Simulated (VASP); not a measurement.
# Li7Be8H24 (a cell with a defect) in VASP: notebook

The runs below take Li7Be8H24 (a cell with a defect) through single point, with PBE+D3(BJ).

The COD entry that gives the cell may itself be a prediction, so a difference from it is no test against experiment.

All numbers are computed with VASP 6.6.1; they aren't measurements. Logs are shortened: lines on timing, memory, paths and dates and some standing lists are left out, and cuts for length are marked.

## (1) Starting point

The cell holds a defect, 39 atoms: a = 7.767 Å, b = 6.390 Å, c = 7.840 Å, α = 65.23°, β = 48.34°, γ = 66.43°.

## (2) Single point, PBE+D3(BJ)

The input, INCAR:

```
SYSTEM = Li7Be8H24
  PREC = Accurate
  ENCUT = 520
  EDIFF = 1E-6
  ISMEAR = -1
  SIGMA = 0.05
  LREAL = Auto
  LASPH = .TRUE.
  NELM = 100
  ALGO = Fast
  ISIF = 2
  LWAVE = .FALSE.
  LCHARG = .FALSE.
  GGA = PE
  IVDW = 12
  NELECT = 62.0
  NBANDS = 56
```

The input, KPOINTS:

```
regular mesh
0
G
  2 2 2
  0 0 0
```

The input, POSCAR:

```
Li7Be8H24
1.0
    0.0000000000      6.3622930000      4.4545040000
    4.5814610000      0.0000000000      4.4545040000
    4.5814610000      6.3622930000      0.0000000000
Li Be H
7 8 24
Direct
    0.4315568093      0.0488782739      0.3532860139
    0.5928596291      0.3608267971      0.6683208918
    0.9206157646      0.0766220873      0.8237238941
    0.1257473916      0.4167147995      0.1958190625
    0.1234724776      0.8905124689      0.1325672867
    0.3914698029      0.6517888854      0.3204119039
    0.4935342794      1.0080470414      0.6471236563
    0.1909232583      0.3575328661      0.7083280023
    0.7236436052      0.2859188511      0.2580779219
    0.0656871081      0.0484445663      0.4130239478
    0.6059317631     -0.0563307301     -0.1112359042
    0.7604641705      0.6220017562      0.3151228860
    0.1020966711      0.7072190238      0.9200348151
    0.5208229615      0.4864496776      0.0362875017
   -0.0024262465      0.5802234603      0.5418858407
    0.2276988066      0.1322065835      0.6605972841
   -0.1056367309      0.7877553236      0.1501332669
    0.2852100796      0.8993213520      0.2674680193
    0.4765070750      0.4148828530     -0.0618295366
    0.1497601663      0.4665598549      0.9101407216
    0.5009392229      0.7373580151      0.5424738988
    0.2386433902      0.5581232083      0.2591488366
    0.1529105024      0.1816946523      0.4282636121
    0.8422704105      0.4705132350      0.4215821031
    0.5563027956      0.2811641816      0.2253336364
    1.0465597884      0.1104713872      0.2328688704
    0.6750890075      0.9344055625      0.0188274783
    0.7771333617      0.5388380686      0.1483662970
    0.4588080130      0.3284401296      0.5433778342
    0.8256051167      0.4245228436      0.7329681838
    0.8669549129      0.8177893369      0.4611040117
    0.7588197462      1.0208621219      0.3609023415
    0.9749591070      0.1948232077      1.0022840033
    0.8438923031      0.0595752884      0.6343954777
    0.6202125918      0.6977792654      0.9392094593
    0.4124397639      0.0941037256      0.8795158251
    0.0957861549      0.7889812625      0.7462058754
    0.2467700434      0.7001367279      0.9698982239
    0.1208701243      0.5838772505      0.6313901064
```

Potentials or basis: VASP PAW PBE potentials, release 64 (Li_sv, Be, H).

Launch:

```bash
cat potpaw_PBE.64/Li_sv/POTCAR potpaw_PBE.64/Be/POTCAR potpaw_PBE.64/H/POTCAR > POTCAR
mpirun -np 1 vasp_std > vasp.out
```

OUTCAR:

```text
SYSTEM = Li7Be8H24
   PREC = Accurate
   ENCUT = 520
   EDIFF = 1E-6
   ISMEAR = -1
   LREAL = Auto
   LASPH = .TRUE.
   NELM = 100
   ISIF = 2
   GGA = PE
   IVDW = 12
   NELECT = 62.0
 IVDW          = 12

 ion  position               nearest neighbor table
   1  0.432  0.049  0.353-  25 1.66  23 1.73   7 2.55
   2  0.593  0.361  0.668-  24 1.72  12 2.28
   3  0.921  0.077  0.824-  13 2.32
   4  0.126  0.417  0.196-  24 1.68  13 2.25  10 2.26  12 2.27
   5  0.123  0.891  0.133-  26 1.61  38 1.66
   6  0.391  0.652  0.320-  18 1.49  14 2.29  15 2.44
   7  0.494  0.008  0.647-  11 2.40   8 2.44   1 2.55
   8  0.191  0.358  0.708-  39 1.35  16 1.51  29 1.53  15 2.31   7 2.44
   9  0.724  0.286  0.258-  25 1.50  32 1.54  28 1.56
  10  0.066  0.048  0.413-  23 1.36  26 1.39  34 1.42  18 1.46   4 2.26
  11  0.606  0.944  0.889-  27 1.41  35 1.43  36 1.46   7 2.40
  12  0.760  0.622  0.315-  24 1.25  17 1.35  28 1.52   4 2.27   2 2.28
  13  0.102  0.707  0.920-  37 1.27  38 1.39  20 1.45  17 1.54   4 2.25   3 2.32
  14  0.521  0.486  0.036-  19 1.30  35 1.48  25 1.62   6 2.29
  15  0.998  0.580  0.542-  30 1.47  39 1.53  31 1.60   8 2.31   6 2.44
  16  0.228  0.132  0.661-   8 1.51
  17  0.894  0.788  0.150-  12 1.35  13 1.54
  18  0.285  0.899  0.267-  10 1.46   6 1.49
  19  0.477  0.415  0.938-  14 1.30
  20  0.150  0.467  0.910-  13 1.45
  21  0.501  0.737  0.542-
  22  0.239  0.558  0.259-
  23  0.153  0.182  0.428-  10 1.36   1 1.73
  24  0.842  0.471  0.422-  12 1.25   4 1.68   2 1.72
  25  0.556  0.281  0.225-   9 1.50  14 1.62   1 1.66
  26  0.047  0.110  0.233-  10 1.39   5 1.61
  27  0.675  0.934  0.019-  11 1.41
  28  0.777  0.539  0.148-  12 1.52   9 1.56
  29  0.459  0.328  0.543-   8 1.53
  30  0.826  0.425  0.733-  15 1.47
  31  0.867  0.818  0.461-  15 1.60
  32  0.759  0.021  0.361-   9 1.54
  33  0.975  0.195  0.002-
  34  0.844  0.060  0.634-  10 1.42
  35  0.620  0.698  0.939-  11 1.43  14 1.48
  36  0.412  0.094  0.880-  11 1.46
  37  0.096  0.789  0.746-  13 1.27
  38  0.247  0.700  0.970-  13 1.39   5 1.66
  39  0.121  0.584  0.631-   8 1.35  15 1.53

  LATTYP: Found a face centered orthorhombic cell.
 ALAT       =     8.9090080000
 B/A-ratio  =     1.0285008163
 C/A-ratio  =     1.4282831489

  Lattice vectors:

 A1 = (   4.5814610000,   6.3622930000,   0.0000000000)
 A2 = (   0.0000000000,   6.3622930000,   4.4545040000)
 A3 = (   4.5814610000,   0.0000000000,   4.4545040000)

Analysis of symmetry for initial positions (statically):
=====================================================================
 Subroutine PRICEL returns:
 Original cell was already a primitive cell.

 Routine SETGRP: Setting up the symmetry group for a
 face centered orthorhombic supercell.

 Subroutine GETGRP returns: Found  1 space group operations
 (whereof  1 operations were pure point group operations)
 out of a pool of  8 trial point group operations.

The static configuration has the point symmetry C_1 .

Analysis of symmetry for dynamics (positions and initial velocities):
=====================================================================
 Subroutine PRICEL returns:
 Original cell was already a primitive cell.

 Routine SETGRP: Setting up the symmetry group for a
 face centered orthorhombic supercell.

 Subroutine GETGRP returns: Found  1 space group operations
 (whereof  1 operations were pure point group operations)
 out of a pool of  8 trial point group operations.

The dynamic configuration has the point symmetry C_1 .

 Subroutine INISYM returns: Found  1 space group operations
 (whereof  1 operations are pure point group operations),
 and found     1 'primitive' translations

----------------------------------------------------------------------------------------

                                     Primitive cell

  volume of cell :     259.6851

  direct lattice vectors                    reciprocal lattice vectors
     0.000000000  6.362293000  4.454504000    -0.109135492  0.078588019  0.112245943
     4.581461000  0.000000000  4.454504000     0.109135492 -0.078588019  0.112245943
     4.581461000  6.362293000  0.000000000     0.109135492  0.078588019 -0.112245943

  length of vectors
     7.766683855  6.390022753  7.840188589     0.175173582  0.175173582  0.175173582

  position of ions in fractional coordinates (direct lattice)
     0.431556809  0.048878274  0.353286014
     0.592859629  0.360826797  0.668320892
     0.920615765  0.076622087  0.823723894
     0.125747392  0.416714799  0.195819063
     0.123472478  0.890512469  0.132567287
     0.391469803  0.651788885  0.320411904
[... 31 lines left out ...]
     0.246770043  0.700136728  0.969898224
     0.120870124  0.583877251  0.631390106

  ion indices of the primitive-cell ions
   primitive index   ion index
                 1           1
                 2           2
                 3           3
                 4           4
                 5           5
[... 49 lines left out ...]
 SYSTEM =  Li7Be8H24
   PREC   = accura    normal or accurate (medium, high low for compatibility)
   ISTART =      0    job   : 0-new  1-cont  2-samecut
   ICHARG =      2    charge: 1-file 2-atom 10-const
   ISPIN  =      1    spin polarized calculation?
   LNONCOLLINEAR =      F non collinear calculations
   LSORBIT =      F    spin-orbit coupling
   LASPH  =      T    aspherical Exc in radial PAW
   ENCUT  =  520.0 eV  38.22 Ry    6.18 a.u.  14.44 11.88 14.58*2*pi/ulx,y,z
   NELM   =    100;   NELMIN=  2; NELMDL= -5     # of ELM steps
   EDIFF  = 0.1E-05   stopping-criterion for ELM
   LREAL  =      T    real-space projection
   EDIFFG = 0.1E-04   stopping-criterion for IOM
   NSW    =      0    number of steps for IOM
   IBRION =     -1    ionic relax: 0-MD 1-quasi-New 2-CG
   NFREE  =      0    steps in history (QN), initial steepest desc. (CG)
   ISIF   =      2    stress and relaxation
   ISYM   =      2    0-nonsym 1-usesym 2-fastsym
   POTIM  = 0.5000    time-step for ionic-motion
   TEBEG  =    0.0;   TEEND  =   0.0 temperature during run
   PSTRESS=    0.0 pullay stress
   NELECT =      62.0000    total number of electrons
   NUPDOWN=      -1.0000    fix difference up-down
   EMIN   =  10.00;   EMAX   =-10.00  energy-range for DOS
   EFERMI =   0.00;   METHOD = LEGACY
   ISMEAR =    -1;   SIGMA  =   0.05  broadening in eV -4-tet -1-fermi 0-gaus
   EFERMI_NEDOS =   21; number of points for ismear=-14 and -15
   IALGO  =     68    algorithm
   IMIX   =      4    mixing-type and parameters
     AMIX     =   0.40;   BMIX     =  1.00
     AMIX_MAG =   1.60;   BMIX_MAG =  1.00
  volume/ion in A,a.u.               =       6.66        44.93
  Fermi-wavevector in a.u.,A,eV,Ry     =   1.015601  1.919207 14.033663  1.031445
  Thomas-Fermi vector in A             =   2.148896
   LORBIT       =      0    0 simple, 1 ext, 2 COOP (PROOUT), +10 PAW based schemes
   GGA     = PE    functional components
   LHFCALC =     F    Hartree Fock is set to
   AEXX    =    0.0000 exact exchange contribution
   IVDW    =    12    specifies the selected vdW correction
   LEPSILON=     F    determine dielectric tensor
   LRPA    =     F    only Hartree local field effects (RPA)
 non-spin polarized calculation
 RMM-DIIS sequential band-by-band and
  energy-cutoff  :      520.00
  volume of cell :      259.69
 maximum number of plane-waves:      7015
 NGX is ok and might be reduce to    60
   NGX = 29   NGY = 23   NGZ = 29

 number of electron      62.0000001 magnetization

 Free energy of the ion-electron system (eV)
  ---------------------------------------------------
  ext. energy  EPLUGINS =         0.00000000
  ---------------------------------------------------
  free energy    TOTEN  =      -120.90717222 eV

  energy without entropy =     -120.90717221  energy(sigma->0) =     -120.90717222

 E-fermi :   2.5836     XC(G=0):  -9.0209

 val. band max:        1.5285842244   @ k =   0.5000   0.5000   0.5000
 cond. band min:       3.6447482584   @ k =   0.0000   0.5000   0.5000
 fundamental gap:      2.1161640340
 Fermi energy:         2.5836135321

 k-point     1 :       0.0000    0.0000    0.0000
  band No.  band energies     occupation
      1     -44.2097      2.00000
      2     -44.1595      2.00000
      3     -44.0682      2.00000
      4     -43.8700      2.00000
      5     -43.7104      2.00000
      6     -43.6550      2.00000
[... 357 lines left out ...]
     42       6.9589      0.00000
     43       7.3095      0.00000
 [bands above 43 left out]

------------------------ aborting loop because EDIFF is reached ----------------------------------------

 Edisp (eV)   -5.41633

 E8    (eV) :    -1.7219

  FORCE on cell =-STRESS in cart. coord.  units (eV):
  Direction    XX          YY          ZZ          XY          YZ          ZX
  --------------------------------------------------------------------------------------
  -------------------------------------------------------------------------------------
  Total       4.20059    15.56883     6.93198    -2.29320    -0.19065     5.10260
  in kB      25.91636    96.05493    42.76821   -14.14834    -1.17627    31.48145
  external pressure =       54.91 kB  Pullay stress =        0.00 kB

 VOLUME and BASIS-vectors are now :
 -----------------------------------------------------------------------------
  energy-cutoff  :      520.00
  volume of cell :      259.69
      direct lattice vectors                 reciprocal lattice vectors
     0.000000000  6.362293000  4.454504000    -0.109135492  0.078588019  0.112245943
     4.581461000  0.000000000  4.454504000     0.109135492 -0.078588019  0.112245943
     4.581461000  6.362293000  0.000000000     0.109135492  0.078588019 -0.112245943

 POSITION                                       TOTAL-FORCE (eV/Angst)
 -----------------------------------------------------------------------------------
      1.84250      4.99340      2.14010        -0.416874      0.042463     -0.592926
      4.71500      8.02400      4.24820         0.437769      0.064376     -0.347192
      4.12490     11.09800      4.44220         0.108183     -0.134124      0.600076
      2.80630      2.04590      2.41640        -0.836280      0.397954      0.404113
      4.68720      1.62900      4.51680         0.434042     -0.011827     -0.121885
      4.45410      4.52920      4.64720        -0.384514      1.303647     -0.298441
[... 31 lines left out ...]
      7.65120      7.74080      4.21800        -0.255515     -0.590692      0.766179
      5.56770      4.78610      3.13930        -0.230587     -1.434595      0.131085
 -----------------------------------------------------------------------------------
    total drift:                               -0.005299     -0.002073      0.003496

  FREE ENERGIE OF THE ION-ELECTRON SYSTEM (eV)
  ---------------------------------------------------
  free  energy   TOTEN  =      -126.3235012500 eV

  energy  without entropy=     -126.3235012495  energy(sigma->0) =     -126.32350125
```

It took 16 min on 1 thread of Intel Xeon Platinum 8259CL at 2.50GHz (Skylake/Cascade Lake), shared host; peak memory 0.44 GiB.

Results:

```yaml
Free_energy: -126.3235 eV
Largest_force: 2.662 eV/Å
Band_gap_on_the_k_mesh: 2.12 eV, indirect (least direct gap 2.42 eV)
Dispersion_energy_per_atom: -0.139 eV
```

Forces on the atoms (eV/Å):
```
Li  -0.417  0.042 -0.593
Li   0.438  0.064 -0.347
Li   0.108 -0.134  0.600
Li  -0.836  0.398  0.404
Li   0.434 -0.012 -0.122
Li  -0.385  1.304 -0.298
Li  -0.572 -0.257 -0.283
Be  -0.402  1.455 -1.506
Be  -1.412  0.185 -0.155
Be  -1.391 -0.001 -0.287
Be   0.347  0.508  0.499
Be   1.241 -2.296 -0.526
Be   0.113  1.433 -0.723
Be   0.011  0.744  0.059
Be   0.272 -0.722 -0.093
H    0.242 -0.075  0.552
H   -0.294 -0.377  0.611
H    0.667 -0.101  0.063
H   -0.565 -0.214 -0.886
H   -0.156  0.387  0.038
H   -1.574 -0.312  0.539
H    0.381  0.579 -0.034
H    0.218 -0.324  0.467
H   -0.358  1.367 -0.522
H    0.283 -0.877  1.166
H    1.498  0.070  0.919
H    0.513 -0.400 -0.131
H    0.364  0.380 -0.922
H    0.353 -0.004  0.559
H   -0.244  0.269  0.510
H   -0.662  1.662 -0.480
H    1.151 -1.171  0.258
H    0.497 -0.524  0.307
H    0.642 -0.156 -1.217
H   -0.176 -0.073 -0.509
H   -0.438  0.632  0.143
H    0.598 -1.424  1.043
H   -0.256 -0.591  0.766
H   -0.231 -1.435  0.131
```

Caveat: the k mesh is coarse (spacing up to 0.55 Å⁻¹), so the values aren't converged; the cell carries a net charge on a neutralising background, which shifts energy and pressure; the cell is charged against a uniform background, so pressure and absolute levels hang on convention; the cutoff is under 1.25 times the usual one of these potentials, so pressure, stress and relaxed cells hold a basis-set (Pulay) error. PBE gaps usually lie below the measured ones, often by a third to a half.

## (3) Single point, PBE+D3(BJ)

The input, INCAR:

```
SYSTEM = Li7Be8H24
PREC = Accurate
ENCUT = 520
EDIFF = 1E-6
ISMEAR = -1
SIGMA = 0.05
LREAL = Auto
LASPH = .TRUE.
NELM = 100
ALGO = Fast
ISIF = 2
LWAVE = .FALSE.
LCHARG = .FALSE.
GGA = PE
IVDW = 12
NELECT = 62.0
NBANDS = 56
```

The input, KPOINTS:

```
Automatic mesh
0
G
  2 2 2
  0 0 0
```

The input, POSCAR:

```
Li7Be8H24
1.0
    0.0000000000      6.3622930000      4.4545040000
    4.5814610000      0.0000000000      4.4545040000
    4.5814610000      6.3622930000      0.0000000000
Li Be H
7 8 24
Direct
    0.3927298636      0.0496538451      0.3373842635
    0.5223099390      0.3546451609      0.7655433554
    0.9293696760      0.1311524382      0.8100975255
    0.1846065834      0.3973661794      0.1862031231
    0.1176564374      0.9800190839      0.1039146220
    0.3993825184      0.5719265208      0.3684067048
    0.4787458554      0.9633675650      0.6237025857
    0.1574849130      0.3569382416      0.7610675648
    0.7616178918      0.2941225452      0.2083154325
    0.0367703949      0.0101259599      0.4458857796
    0.6641553461     -0.0816662519     -0.1255602201
    0.7773313059      0.6096918060      0.2944520904
    0.1409865866      0.7198275467      0.8797931857
    0.5411765085      0.4967841713      0.0059375587
   -0.0168274461      0.5649468327      0.5345495944
    0.2303418461      0.1917253470      0.6679349230
   -0.0722215754      0.7723893158      0.1183527423
    0.2394607029      0.8460698073      0.3769679966
    0.4572565126      0.3197548000      0.0389953891
    0.1919528897      0.4576143798      0.9526344470
    0.5504928934      0.7758276128      0.4162811927
    0.1916831588      0.6030854619      0.2679467263
    0.0821405499      0.2060396829      0.4702074793
    0.8681709615      0.4572740263      0.4436831138
    0.5479705261      0.3483806726      0.2210446701
    1.0067850362      0.1257316256      0.2781133487
    0.6103989122      1.0394817479      0.0153346087
    0.7014722407      0.5110757781      0.2459534752
    0.3625094954      0.4265345822      0.6530991853
    0.7298997286      0.4661032383      0.7607106536
    0.8954271453      0.8172887935      0.5008933323
    0.7209924630      1.0708344160      0.3162122052
    0.9350354672      0.2867391680      1.0061671778
    0.7741858734      0.0999855271      0.6988207926
    0.5590965885      0.7248622989      0.9471370917
    0.4751386734      0.0356477127      0.8537847195
    0.1586341507      0.8652284387      0.6639780742
    0.2731160779      0.7918734248      0.8767209384
    0.0788410112      0.5635874163      0.6313589120
```

Potentials or basis: VASP PAW PBE potentials, release 64 (Li_sv, Be, H).

Launch:

```bash
cat potpaw_PBE.64/Li_sv/POTCAR potpaw_PBE.64/Be/POTCAR potpaw_PBE.64/H/POTCAR > POTCAR
mpirun -np 1 vasp_std > vasp.out
```

It took 19 min on 1 thread of Intel Xeon Platinum 8259CL at 2.50GHz (Skylake/Cascade Lake), shared host; peak memory 0.44 GiB.

Results (log left out):

```yaml
Free_energy: -126.7586 eV
Largest_force: 3.144 eV/Å
Band_gap_on_the_k_mesh: 2.41 eV, indirect (least direct gap 2.95 eV)
Dispersion_energy_per_atom: -0.139 eV
```

Forces in eV/Å, atoms in the order of the input:
```
Li  -0.426 -0.101 -0.040
Li  -0.340 -0.223 -0.071
Li  -0.441 -0.286 -0.198
Li   0.864 -0.366 -0.958
Li  -1.123  0.129 -0.472
Li   0.639 -0.025  0.131
Li  -0.113  0.416  0.248
Be   1.583 -0.320  1.285
Be   1.483 -0.019 -1.770
Be   1.109  0.577 -0.791
Be   0.398 -1.232 -0.482
Be   1.592  1.304  0.404
Be  -0.224 -0.580 -1.600
Be  -0.478  0.970 -0.411
Be  -0.215 -1.693 -0.002
H   -1.688 -0.231 -1.127
H   -0.333 -0.472  0.623
H   -0.209 -0.092  0.623
H    0.329 -0.232  0.021
H    0.764 -0.649  0.260
H   -0.399  0.582 -0.013
H    0.137  0.617 -0.137
H   -0.306  0.395  0.390
H    0.229 -1.671  0.155
H   -0.444 -0.772  0.582
H    0.817 -0.477  0.789
H   -0.001  1.181 -0.578
H   -0.604 -0.477 -0.350
H   -0.863 -0.409  0.464
H   -0.401  0.826  0.601
H    0.132  0.064 -0.454
H    0.180  0.407 -0.302
H   -2.480 -0.495  1.867
H   -1.528 -0.028  1.084
H    0.368  0.586  0.355
H    0.550 -0.701 -0.138
H    0.743  0.735 -1.008
H    0.394  1.537  1.333
H    0.306  1.225 -0.312
```

Levels at points of the mesh, in eV from the valence-band top:
```
           k point  band 29  band 30  band 31  band 32  band 33  band 34
(0.00, 0.00, 0.00)    -0.90    -0.50    -0.22     3.24     3.71     3.99
(0.50, 0.00, 0.00)    -0.94    -0.43    -0.16     2.81     3.26     3.69
(0.00, 0.50, 0.00)    -0.76    -0.29    -0.05     3.16     3.43     3.72
(0.50, 0.50, 0.50)    -1.06    -0.55    -0.10     2.85     3.42     3.74
(0.00, 0.00, 0.50)    -0.76    -0.42    -0.18     2.97     3.24     3.74
(0.50, 0.50, 0.00)    -1.27    -0.91    -0.70     2.41     3.17     3.33
(0.50, 0.00, 0.50)    -0.73    -0.52     0.00     3.40     3.80     4.16
(0.00, 0.50, 0.50)    -1.18    -0.93    -0.49     2.57     3.02     3.33
```

Caveat: the k mesh is coarse (spacing up to 0.55 Å⁻¹), so the values aren't converged; the cell carries a net charge on a neutralising background, which shifts energy and pressure; the cell is charged against a uniform background, so pressure and absolute levels hang on convention; the cutoff is under 1.25 times the usual one of these potentials, so pressure, stress and relaxed cells hold a basis-set (Pulay) error.
